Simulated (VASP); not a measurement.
# A few sheets of TiTe2: what the settings do to the work function, part 2 of 2

Aim: find which settings matter for a slab model of a few sheets of TiTe2, and what they cost.

VASP 6.6.1, plane waves and PAW; the level of theory is named at each step.

So far, highest filled level below the vacuum (eV): step 2 (the base run, LDA) 5.23; step 12 (a lower cutoff, ENCUT 280, LDA) 5.23; step 13 (another smearing width, SIGMA 0.02, LDA) 5.24; step 14 (another smearing width, SIGMA 0.4, LDA) 5.21; step 15 (another level, functional PBE, disp none) 4.95.

### Step 18. Another level, functional optB88-vdW, disp nonlocal

This step: optB88-vdW, no spin polarisation; plane waves and PAW (Te, Ti) (VASP 6.6.1).

Contents of INCAR:

```
SYSTEM = TiTe2
PREC = Normal
ENCUT = 350
EDIFF = 1E-06
NELM = 120
ISMEAR = 0
SIGMA = 0.05
LREAL = .FALSE.
ALGO = Normal
GGA = BO
AGGAC = 0
LUSE_VDW = .TRUE.
PARAM1 = 0.1833333333
PARAM2 = 0.22
LASPH = .TRUE.
NBANDS = 22
LORBIT = 11
LWAVE = .FALSE.
LCHARG = .FALSE.
KPAR = 4
IDIPOL = 3
LDIPOL = .TRUE.
DIPOL = 0.5 0.5 0.5
LVHAR = .TRUE.
LVACPOTAV = .TRUE.
```

Contents of POSCAR:

```
TiTe2
1.0
    3.7770000000      0.0000000000      0.0000000000
   -1.8885000000      3.2709779500      0.0000000000
    0.0000000000      0.0000000000     24.9133488000
Te Ti
4 2
Direct
    0.6666666670      0.3333333330      0.6989565690
    0.3333333330      0.6666666670      0.5618674600
    0.6666666670      0.3333333330      0.4381325400
    0.3333333330      0.6666666670      0.3010434310
    0.0000000000      0.0000000000      0.6304120140
    0.0000000000      0.0000000000      0.3695879860
```

Contents of KPOINTS:

```
Automatic mesh
0
Gamma
9 9 1
0 0 0
```

Potentials, in the order of the species: Te and Ti (PBE family, release 64).

Started as:

```sh
> mpirun -np 4 vasp_std
```

Run time: 71 s. Hardware: 4 MPI ranks of Intel Xeon 6975P-C (Granite Rapids), shared host; peak memory 1.8 GiB.

Against the base run its depth below the vacuum changes by -0.04 eV.

### Step 19. Another level, functional r2SCAN, disp none

This step: r2SCAN, no spin polarisation; plane waves and PAW (Te, Ti) (VASP 6.6.1).

Changes to INCAR since step 18:

```diff
@@ -9,7 +9,3 @@
 ALGO = Normal
-GGA = BO
-AGGAC = 0
-LUSE_VDW = .TRUE.
-PARAM1 = 0.1833333333
-PARAM2 = 0.22
+METAGGA = R2SCAN
 LASPH = .TRUE.
```

POSCAR is that of step 18.

KPOINTS is that of step 18.

Started as:

```sh
> mpirun -np 4 vasp_std
```

Elapsed: 29 s, on 4 MPI ranks; peak memory 0.88 GiB.

Against the base run its depth below the vacuum changes by -0.19 eV.

### Step 20. Side by side

Times are for 4 MPI ranks of Intel Xeon 6975P-C (Granite Rapids), shared host. The runs compared:

| no. | functional | highest filled level below the vacuum (eV) | time | memory (GiB) |
| --- | --- | --- | --- | --- |
| 1 | PBE | 4.950 | 9.8 s | 0.85 |
| 2 | PBEsol | 5.024 | 9.8 s | 0.84 |
| 3 | RPBE | 4.845 | 9.8 s | 0.84 |
| 4 | optB88-vdW | 5.189 | 71 s | 1.8 |
| 5 | r2SCAN | 5.041 | 29 s | 0.88 |

### Step 21. With spin orbit coupling

This step: LDA, spin-orbit coupling, no spin polarisation; plane waves and PAW (Te, Ti) (VASP 6.6.1).

For heavy elements spin-orbit coupling shifts the highest filled levels.

Changes to INCAR since step 19:

```diff
@@ -9,5 +9,10 @@
 ALGO = Normal
-METAGGA = R2SCAN
+GGA = CA
+LNONCOLLINEAR = .TRUE.
+MAGMOM = 0 0 0 0 0 0 0 0 0 0 0 0 0 0 0 0 0 0
+NBANDS = 44
+GGA_COMPAT = .FALSE.
 LASPH = .TRUE.
-NBANDS = 22
+LSORBIT = .TRUE.
+LMAXMIX = 4
 LORBIT = 11
```

POSCAR is that of step 19.

KPOINTS is that of step 19.

Started as:

```sh
> mpirun -np 4 vasp_ncl
```

It took 32 s on 4 MPI ranks; peak memory 1.7 GiB.

Numbers from this step:

- electronic cycles: 27
- free energy (TOTEN): -36.65 eV
- energy at zero smearing: -36.64 eV
- Fermi energy: 0.2957 eV
- vacuum levels: 5.466, 5.466 eV
- work functions of the upper and lower face: 5.170, 5.170 eV
- highest filled level below the vacuum: 5.170 eV

The spin moment in the PAW sphere vanishes on all atoms.

Against the base run its depth below the vacuum changes by -0.06 eV.

### Step 22. The ladder

Times are for 4 MPI ranks of Intel Xeon 6975P-C (Granite Rapids), shared host. Results by setting:

| no. | run | electronic cycles | bands | free energy (TOTEN) (eV) | pressure (GPa) | eigenvalues first band | time | memory (GiB) |
| --- | --- | --- | --- | --- | --- | --- | --- | --- |
| 1 | base run | 26 | 22 | -36.21 | -2.047 | 1 | 7.4 s | 0.74 |
| 2 | series over the cutoff | 26 | 22 | -36.21 | -2.066 | 1 | 4.2 s | 0.55 |
| 3 | series over the cutoff | 26 | 22 | -36.21 | -2.047 | 1 | 5.2 s | 0.65 |
| 4 | series over the smearing | 26 | 22 | -36.21 | -2.054 | 1 | 7.4 s | 0.74 |
| 5 | series over the smearing | 25 | 22 | -36.32 | -2.001 | 1 | 7.4 s | 0.73 |
| 6 | with spin orbit coupling | 27 | 44 | -36.65 | -1.999 | 13 | 32 s | 1.7 |

### Step 23. All runs together

This step: slab, study of settings, base LDA; plane waves and PAW (VASP 6.6.1).

No new run; the numbers come from the runs before.

Numbers from this step:

| Item | Value |
| --- | --- |
| highest filled level below the vacuum | 5.231 eV |

Energies of other functionals are not comparable and are left out. All runs:

| change from the base run | level below the vacuum (eV) | shift (eV) | energy change (meV/atom) | core seconds |
| --- | --- | --- | --- | --- |
| base | 5.231 | 0 | 0 | 29.6 |
| mesh 3 x 3 | 5.232 | 0 | 63.1 | 12.8 |
| mesh 6 x 6 | 5.295 | 0.063 | 3.7 | 23.2 |
| mesh 12 x 12 | 5.212 | -0.019 | -1 | 41.6 |
| vacuum 5 A | - | - | -1.8 | 14.4 |
| vacuum 8 A | - | - | 0 | 19.2 |
| vacuum 24 A | 5.232 | 0 | 0.1 | 40.8 |
| cutoff 210 eV | 5.229 | -0.003 | -0.5 | 16.8 |
| cutoff 280 eV | 5.231 | 0 | -0.1 | 20.8 |
| smearing 0.02 eV | 5.236 | 0.005 | 0.1 | 29.6 |
| smearing 0.4 eV | 5.212 | -0.02 | 0.8 | 29.6 |
| PBE | 4.95 | -0.281 | - | 39.2 |
| PBEsol | 5.024 | -0.207 | - | 39.2 |
| RPBE | 4.845 | -0.386 | - | 39.2 |
| optB88-vdW | 5.189 | -0.043 | - | 284 |
| r2SCAN | 5.041 | -0.19 | - | 116 |
| spin-orbit coupling | 5.17 | -0.061 | - | 128 |

### Step 24. What came out

```json
{
  "highest filled level below the vacuum": "5.23 eV"
}
```

In words: The base run puts the highest filled level 5.23 eV below the vacuum at the upper face. Among the meshes tried the largest shift is 0.06 eV (mesh 6 x 6, at 0.78 times the cost). The vacuum widths shift it by about 0.01 eV or less. The lower cutoffs shift it by about 0.01 eV or less. Among the smearing widths the largest shift is -0.02 eV (smearing 0.4 eV, at 1 times the cost). With vacuum 5 A and vacuum 8 A no flat vacuum forms, so no level is given there, and the line on vacuum widths holds for the others alone. The functionals span 0.39 eV, from RPBE to LDA. The program warns that it found no field-free region at its default tolerance, also in runs whose level could not be checked against a flat part of the potential; that adds doubt to those levels. The thickness of the slab was not varied, and the small cell can't reconstruct. Costs come from a shared host, and the base run also writes a finer density of states, so small ratios mean little. All runs hold the atoms as cut and share one family of PAW data sets, so relaxation and each functional's own lattice are left out.

[Lines on the potential files, build, host, timing and source positions are cut from VASP's logs without a mark.]

[Logs are printed without paths, hosts, clocks, repeated set-up lines and the standing remarks that a program may print on its own settings, such as how far it seeks lower states.]

[Hosts, paths, dates, database ids (printed as entryN), source tags and the programs' standing remarks are cut or masked in the printed files.]

[Runs that stopped without an error message from VASP are left out.]

[In band tables of VASP the shares of atoms and orbitals are scaled to a sum of 1 inside the atoms' spheres.]
